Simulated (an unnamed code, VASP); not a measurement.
# Cross-check of ErAs between VASP and the unnamed code

Wanted: the spread between two codes on one cell, functional and k mesh. The cell is taken from a series of runs on this material, whose earlier steps may have relaxed, scaled, displaced or heated it; both programs get it as it stands.

Main program and level: unnamed code; plane waves, with VASP 6.6.1 beside it; PBEsol, DFT+U.

In doubt: a part-filled 4f shell, where there is one, can sit in one of many states, so energies may not be the lowest and differences between runs may mislead.

### Step 1. The structure

Symmetry: Fm-3m, No. 225, cubic system. Conventional cell: a = 5.749 Å, b = 5.749 Å, c = 5.749 Å, α = 90.00°, β = 90.00°, γ = 90.00°. Nearest to Er lie 6 As at 2.87 Å. Nearest to As lie 6 Er at 2.87 Å. Farther neighbours are not listed.

### Step 2. The unnamed code: relaxation of cell and atoms, PBEsol, DFT+U

The unnamed code runs on its default PAW (the set named soft_2) files.

The relaxed volume is the usual yardstick between codes: in a stiff, nearly cubic crystal its relative difference is about their pressure difference at one cell divided by the bulk modulus.

The input, input.yaml:

```yaml
crystal:
  lattice:
    - [0.0, 2.8742697483, 2.8742697483]
    - [2.8742697483, 0.0, 2.8742697483]
    - [2.8742697483, 2.8742697483, 0.0]
  atoms:
    - { symbol: Er, position: [0.5, 0.5, 0.5], spin: 3.0 }
    - { symbol: As, position: [0.0, 0.0, 0.0] }
kpoints:
  mp_grid: { grid: [10, 10, 10] }
hamiltonian:
  xc: pbesol
  hubbard:
    sites: [{ species: Er, l: f, u_eff: 6.0 }]
    projectors: ortho-atomic
scf:
  occupations: { method: gaussian, width: 0.1 }
output:
  forces: true
  stress: true
  eigenvalues: true
  populations: true
magnetization:
  spin_polarized: true
relax:
  adjacent_minimum: "off"
  f_tol: 0.005
  max_steps: 60
  cell: { stress_tol: 0.03 }
```

Launch:

```sh
> dft run input.yaml --threads 4 --pin off --max-ram 8192MiB --backend cpu --events-out ev --progress --plain --runs-dir out
```

Numbers of over 12 decimals in the logs are rounded to 6 here.

What it wrote:

```text
Warning: this run starts from the given moments with a Hubbard term on the open 4f shell of Er (site 0, from 0). Moments do not say which orbitals of that shell are filled, and this run does not search for that, so it can stay in a state far above the lowest one. Run a single point of this input first, which does where it tells open_shell_order_search, and continue from it (checkpoint.read)
Engine: dft, x86_64-unknown-linux-gnu
Pseudopotentials: kind: paw
Pseudopotential: Er, paw, valence charge 22, recommended cutoff 420 eV (normal), Er.paw
Pseudopotential: As, paw, valence charge 15, recommended cutoff 420 eV (normal), As.paw
Functional definition: PBEsol
  exchange = pbesol_x
  correlation = pbesol_c
Crystal: 2 atoms, lattice volume = 47.491 Å³
Basis set: ecut = 420 eV, 941 PW (Γ), exchange–correlation on 60×60×60 points (8 copies of the dense FFT grid, shifted against one another)
Bands: 24, of which v1, the nominal top of the filled ones, is band 19 counted from 1 (18 counted from 0)
Symmetry: 48 space group operations
Space group: Fm-3m (ITA 225), of the structure as read, at distance tolerance 3.6e-5 Å
Magnetic group: BNS 225.116 (UNI 1618), of the structure as read, at distance tolerance 3.6e-5 Å
k-points: 47 of 1000
Non-local potential: Er, projectors of the file, l = 0: 3, l = 1: 2, l = 2: 2, l = 3: 3
Non-local potential: As, projectors of the file, l = 0: 2, l = 1: 2, l = 2: 3, l = 3: 1
PAW form: soft (Blöchl's): semilocal exchange-correlation on the pseudo side does not see the compensation charge
PAW frozen core: Er, regenerated for the run's functional, and the local potential with it (the file was generated under x = pbe(κ = 0.804, μ = 0.219515), c = pbe(β = 0.066725))
PAW frozen core: As, regenerated for the run's functional, and the local potential with it (the file was generated under x = pbe(κ = 0.804, μ = 0.219515), c = pbe(β = 0.066725))
PAW one-centre angular grid: Er, 590 points (default); XC on 64 Gauss nodes
PAW one-centre angular grid: As, 590 points (default); XC on 64 Gauss nodes
Initial density: superposition of atomic densities (chi_scale 0.1, normalization cell, long waves kept (reshape's long-wave potential 0.00 eV rms))
Starting moments: Σ|m| = 3 μB on 1 of 2 sites
Initial wavefunctions: pseudopotential atomic-orbital guess
Functional: x = pbesol(κ = 0.804, μ = 0.123457), c = pbesol(β = 0.046)
SCF iter   1: F=—  HF=-16788.126095 eV  |F-HF|=—  |Δ(HF+E_count)|=         —  Δρ=3.19e-1 (↑6.61e-2 ↓3.19e-1)  dr2=6.85e1  dr2_m=7.95e0  M=0.439 μB ∫|m|=0.439 μB  β_m=0.30  ethr=3.10e-3  ⟨swp⟩=5.1  Hψ=8723  notcnv=0
preconditioner: auto → Kerker (q_TF=auto, 2.617 Å⁻¹)  [metal: Δε(μ)=0.035 eV  Ē_g=18.333 eV  σ=0.100 eV  W_gap=0.20  n_scr=14 (ndim 8)  ℏωp=31.9 eV  f_vac=0.000  D(μ)=2.70/eV (n_scr^D=26)]
spin=Collinear: Kerker preconditioning applied to the charge; magnetization (m = ρ↑ − ρ↓) channel mixes plain (no charge-response kernel on spin).
SCF iter   2: F=—  HF=-16803.727079 eV  |F-HF|=—  |Δ(HF+E_count)|=    1.56e1  Δρ=7.06e-1 (↑7.25e-2 ↓7.06e-1)  dr2=2.11e2  dr2_m=4.81e1  M=6.616 μB ∫|m|=6.648 μB  β_m=1.00  ethr=3.10e-3  ⟨swp⟩=5.9  Hψ=19771  notcnv=0
automatic band count: the SCF goes on with 28 bands, as 24 were too few: the levels above may hold too much charge
SCF iter   3: F=—  HF=-16772.787378 eV  |F-HF|=—  |Δ(HF+E_count)|=    3.09e1  Δρ=2.46e-1 (↑2.46e-1 ↓1.68e-1)  dr2=2.12e0  dr2_m=1.85e1  M=2.961 μB ∫|m|=3.049 μB  β_m=0.30  ethr=3.10e-3  ⟨swp⟩=4.5  Hψ=8756  notcnv=0  defer=299
SCF iter   4: F=—  HF=-16779.609754 eV  |F-HF|=—  |Δ(HF+E_count)|=    6.82e0  Δρ=2.62e-1 (↑1.74e-1 ↓2.62e-1)  dr2=4.44e0  dr2_m=2.06e1  M=2.201 μB ∫|m|=2.222 μB  β_m=0.30  ethr=3.10e-3  ⟨swp⟩=2.8  Hψ=5571  notcnv=0  defer=227
SCF iter   5: F=—  HF=-16783.083997 eV  |F-HF|=—  |Δ(HF+E_count)|=    3.47e0  Δρ=1.10e-1 (↑1.10e-1 ↓8.56e-2)  dr2=5.80e-1  dr2_m=4.13e0  M=2.855 μB ∫|m|=2.869 μB  β_m=0.30  ethr=3.10e-3  ⟨swp⟩=2.9  Hψ=6137  notcnv=0  defer=232
SCF iter   6: F=—  HF=-16785.011558 eV  |F-HF|=—  |Δ(HF+E_count)|=    1.93e0  Δρ=8.42e-2 (↑8.42e-2 ↓3.61e-2)  dr2=1.40e0  dr2_m=1.52e0  M=2.956 μB ∫|m|=2.968 μB  β_m=0.30  ethr=1.57e-3  ⟨swp⟩=2.5  Hψ=4464  notcnv=0  defer=226
SCF iter   7: F=—  HF=-16787.044758 eV  |F-HF|=—  |Δ(HF+E_count)|=    2.03e0  Δρ=2.44e-1 (↑6.35e-2 ↓2.44e-1)  dr2=1.90e1  dr2_m=9.69e0  M=1.531 μB ∫|m|=1.546 μB  β_m=0.30  ethr=1.57e-3  ⟨swp⟩=4.0  Hψ=6568  notcnv=0  defer=233
SCF iter   8: F=—  HF=-16786.082525 eV  |F-HF|=—  |Δ(HF+E_count)|=   9.62e-1  Δρ=2.99e-2 (↑1.78e-2 ↓2.99e-2)  dr2=6.33e-2  dr2_m=2.45e-1  M=2.578 μB ∫|m|=2.583 μB  β_m=1.00  ethr=1.57e-3  ⟨swp⟩=3.4  Hψ=6240  notcnv=0  defer=232
SCF iter   9: F=—  HF=-16786.439707 eV  |F-HF|=—  |Δ(HF+E_count)|=   3.57e-1  Δρ=1.74e-2 (↑6.45e-3 ↓1.74e-2)  dr2=6.31e-2  dr2_m=6.07e-2  M=2.747 μB ∫|m|=2.750 μB  β_m=1.00  ethr=1.71e-4  ⟨swp⟩=2.0  Hψ=5062  notcnv=0  defer=231
[...]
preconditioner: auto → Kerker (q_TF=auto, 2.621 Å⁻¹)  [metal: Δε(μ)=0.001 eV  Ē_g=14.526 eV  σ=0.100 eV  W_gap=0.01  n_scr=14 (ndim 8)  ℏωp=27.1 eV  f_vac=0.000  D(μ)=12.37/eV (n_scr^D=258)]
[...]
iter 1 solved again at ethr=1.23e-8 eV; its pass at ethr=3.10e-3 eV (dr2=4.57e-6 eV) is discarded
SCF iter   1: F=—  HF=-16786.736839 eV  |F-HF|=—  |Δ(HF+E_count)|=         —  Δρ=5.64e-6 (↑3.04e-6 ↓5.64e-6)  dr2=1.01e-8  dr2_m=3.86e-9  M=2.822 μB ∫|m|=2.825 μB  β_m=0.30  ethr=1.23e-8  ⟨swp⟩=4.4  Hψ=20912  notcnv=0
preconditioner: auto → Kerker (q_TF=auto, 2.621 Å⁻¹)  [metal: Δε(μ)=0.001 eV  Ē_g=14.517 eV  σ=0.100 eV  W_gap=0.00  n_scr=14 (ndim 8)  ℏωp=27.1 eV  f_vac=0.000  D(μ)=12.38/eV (n_scr^D=258)]
spin=Collinear: Kerker preconditioning applied to the charge; magnetization (m = ρ↑ − ρ↓) channel mixes plain (no charge-response kernel on spin).
SCF iter   2: F=—  HF=-16786.736839 eV  |F-HF|=—  |Δ(HF+E_count)|=   1.32e-7  Δρ=7.90e-6 (↑2.37e-6 ↓7.90e-6)  dr2=4.28e-8  dr2_m=5.40e-9  M=2.822 μB ∫|m|=2.825 μB  β_m=0.30  ethr=2.73e-11  ⟨swp⟩=2.7  Hψ=4912  notcnv=0
SCF iter   3: F=—  HF=-16786.736839 eV  |F-HF|=—  |Δ(HF+E_count)|=   1.48e-9  Δρ=5.74e-6 (↑2.07e-6 ↓5.74e-6)  dr2=1.24e-8  dr2_m=3.67e-9  M=2.822 μB ∫|m|=2.825 μB  β_m=0.30  ethr=2.73e-11  ⟨swp⟩=2.2  Hψ=3799  notcnv=0
SCF iter   4: F=—  HF=-16786.736839 eV  |F-HF|=—  |Δ(HF+E_count)|=   2.40e-9  Δρ=6.19e-6 (↑1.36e-6 ↓6.19e-6)  dr2=1.56e-8  dr2_m=4.10e-9  M=2.822 μB ∫|m|=2.825 μB  β_m=0.65  ethr=2.73e-11  ⟨swp⟩=2.0  Hψ=3334  notcnv=0
SCF iter   5: F=—  HF=-16786.736839 eV  |F-HF|=—  |Δ(HF+E_count)|=   4.04e-9  Δρ=7.66e-6 (↑9.54e-7 ↓7.66e-6)  dr2=3.14e-8  dr2_m=5.35e-9  M=2.822 μB ∫|m|=2.825 μB  β_m=0.60  ethr=2.73e-11  ⟨swp⟩=2.1  Hψ=3704  notcnv=0
SCF iter   6: F=—  HF=-16786.736839 eV  |F-HF|=—  |Δ(HF+E_count)|=   3.26e-9  Δρ=4.95e-7 (↑1.98e-7 ↓4.95e-7)  dr2=5.25e-11  dr2_m=3.76e-11  M=2.822 μB ∫|m|=2.825 μB  β_m=0.80  ethr=2.73e-11  ⟨swp⟩=2.1  Hψ=3380  notcnv=0
SCF iter   7: F=—  HF=-16786.736839 eV  |F-HF|=—  |Δ(HF+E_count)|=  1.42e-10  Δρ=5.34e-7 (↑7.75e-8 ↓5.34e-7)  dr2=1.36e-10  dr2_m=2.94e-11  M=2.822 μB ∫|m|=2.825 μB  β_m=0.80  ethr=1.00e-12  ⟨swp⟩=2.2  Hψ=3769  notcnv=0
SCF iter   8: F=—  HF=-16786.736839 eV  |F-HF|=—  |Δ(HF+E_count)|=  1.09e-11  Δρ=8.87e-8 (↑3.31e-8 ↓8.87e-8)  dr2=7.76e-12  dr2_m=5.13e-13  M=2.822 μB ∫|m|=2.825 μB  β_m=0.84  ethr=1.00e-12  ⟨swp⟩=1.0  Hψ=2632  notcnv=0
SCF iter   9: F=-16786.736839 eV  HF=-16786.736839 eV  |F-HF|=3.64e-12  |Δ(HF+E_count)|=    0.00e0  Δρ=8.92e-9 (↑6.15e-9 ↓8.92e-9)  dr2=5.84e-14  dr2_m=7.93e-15  M=2.822 μB ∫|m|=2.825 μB  ethr=1.00e-12  ⟨swp⟩=6.3  Hψ=11351  notcnv=0
SCF 4 converged in 9 iterations: F = -16786.736839 eV  dr2 = 5.84e-14
relax step   4: F+E_penalty+E_count = -16786.73683922 eV  Δ(F+E_penalty+E_count) = +3.640e-5 eV  max|allowed force component| = 2.317e-29 eV/Å  Δτ_max = 0.0000 Å  P = -0.007 GPa  Ω = 47.071 Å³  stress off target by 7.22e-3 GPa  SCF on the basis re-selected at this cell (its energy is not comparable with the rows above)  (9 SCF iters)
basis re-selected at this cell: Δ(F+E_penalty+E_count) = +3.640e-5 eV, ΔP = +0.000 GPa vs the last step (what re-selecting the basis moved, of the pressure what is left beyond the Pulay correction that the steps carried, after the strain that the cell walked since its last selection, with what the two solves' SCF thresholds leave and, on support functions, any second-order correction that the steps lacked; it is no m [...]
SCF converged after 9 iterations
Magnetization: 2.8224 μB (19.9112 up, 17.0888 down)
Absolute magnetization: 2.8219 μB (∫|ρ↑−ρ↓|, with the PAW one-centre terms)
Spin contamination: 0.0324 ħ² per cell (⟨S²⟩ above its minimum at these occupations)
Per-site moments (μB) at R_I (Å): [(2.727499, 1.182131), (0.029818, 1.182131)]
Free energy (F): -16786.736839 eV
Harris-Foulkes:  -16786.736839 eV  (|F-HF|=3.64e-12)
Internal energy: -16786.674957 eV  (E = F + TS)
E sigma→0 (E₀):  -16786.705898 eV
Entropy (-TS):   -0.061883 eV (-30.941 meV/atom)
Fermi energy:    12.215346 eV
--- Per-component energies (eV) ---
  E_band       = -204.443929
  E_kinetic    = 487.966151
  E_local      = -5963.704382  (includes V_loc(G=0)·N_el)
  E_nonlocal   = -4.778105
  E_hartree    = 2755.457667
  E_xc         = -276.244332
  E_vxc        = -311.662372  (∫ρ·V_xc dr)
  E_hubbard    = 2.247949  (on-site DFT+U / exact-exchange correction)
  E_vhub       = -29.526368  (the Hubbard potential's part of the band-sum identity)
  E_paw        = -8802.678535  (= ΣΔE_a)
  E_vpaw       = 106.345800  (= ΣTr[D̂ρ^β])
  E_aug_tail   = 0.000009  (compensation charges beyond the density's cutoff)
  E_ewald      = -4986.876515
  E_core_change = 1.935137  (= ΣΔE_core)
  E_smearing   = -0.061883  (= −TS)
  E_closure    = 0.000000  (closes the sum)
  Σ components = -16786.736839   (vs F -16786.736839, Δ=0.00e0)
--- Forces (eV/Å), atoms counted from 1 ---
  atom   1  Er     0.00000000     0.00000000     0.00000000
  atom   2  As    -0.00000000    -0.00000000    -0.00000000
  max |Σ_I F_I| component: 4.62e-29 eV/Å
--- Stress (GPa, compression-positive) ---
       -0.007215      -0.000000      -0.000000
       -0.000000      -0.007215      -0.000000
       -0.000000      -0.000000      -0.007215
  P = ⅓ Tr σ = -0.0072 GPa (-0.072 kbar)
--- Band table (eV; the first three rows and the last of 94) ---
  k-point 0 ↑: bands = [... 15 lower, 6.9449, 6.9449, 13.3886, 13.3886, 13.3886, 14.3843, 14.3843, 14.3843, ... 5 higher]
  k-point 1 ↑: bands = [... 15 lower, 6.9397, 6.9451, 12.3207, 12.7906, 12.7906, 14.6300, 14.6300, 14.6868, ... 5 higher]
  k-point 2 ↑: bands = [... 15 lower, 6.9265, 6.9457, 10.8025, 11.9382, 11.9382, 14.8847, 15.1278, 15.1278, ... 5 higher]
  k-point 46 ↓: bands = [... 15 lower, 10.5796, 12.1904, 12.1904, 12.2347, 15.2285, 15.3040, 16.8573, 16.9265, ... 5 higher]
Occupation matrices written to <dir>
--- Relaxed structure (3 steps of the walk, 3 accepted, 1 SCFs on fresh bases) ---
  F+E_penalty+E_count = -16786.73683922 eV   max|allowed force component| = 2.317e-29 eV/Å   (the final SCF, on the basis selected at the relaxed cell)
  cell:  # Å, volume = 47.0712 Å³
    - [0, 2.865773, 2.865773]
    - [2.865773, 0, 2.865773]
    - [2.865773, 2.865773, 0]
  atoms:
    - { symbol: Er, position: [0.5, 0.5, 0.5] }
    - { symbol: As, position: [0, 0, 0] }
--- Löwdin populations: 2 sites ---
  site symbol       q [e]    m [muB]
     0     Er     21.7859     2.7470
     1     As     15.1812     0.0732
  spilling = 0.000887 (of n_electrons = 37.000000)
```

It took 42 s on 4 threads of Intel Xeon at 2.50GHz (Skylake/Cascade Lake), shared host; peak memory 0.52 GiB.

The column dr2 measures how far the density is from self-consistency, as an energy; F and HF (Harris–Foulkes) agree once it is small.

(Part 1 of 2 ends here.)

[Lines on the potential files, build, host, timing and source positions are cut from VASP's logs without a mark.]

[Logs are printed without paths, hosts, clocks, repeated set-up lines and the standing remarks that a program may print on its own settings, such as how far it seeks lower states.]

[Hosts, paths, dates, database ids (printed as entryN), source tags and the programs' standing remarks are cut or masked in the printed files.]

[VASP runs that did not converge can be left out without a line of their own.]
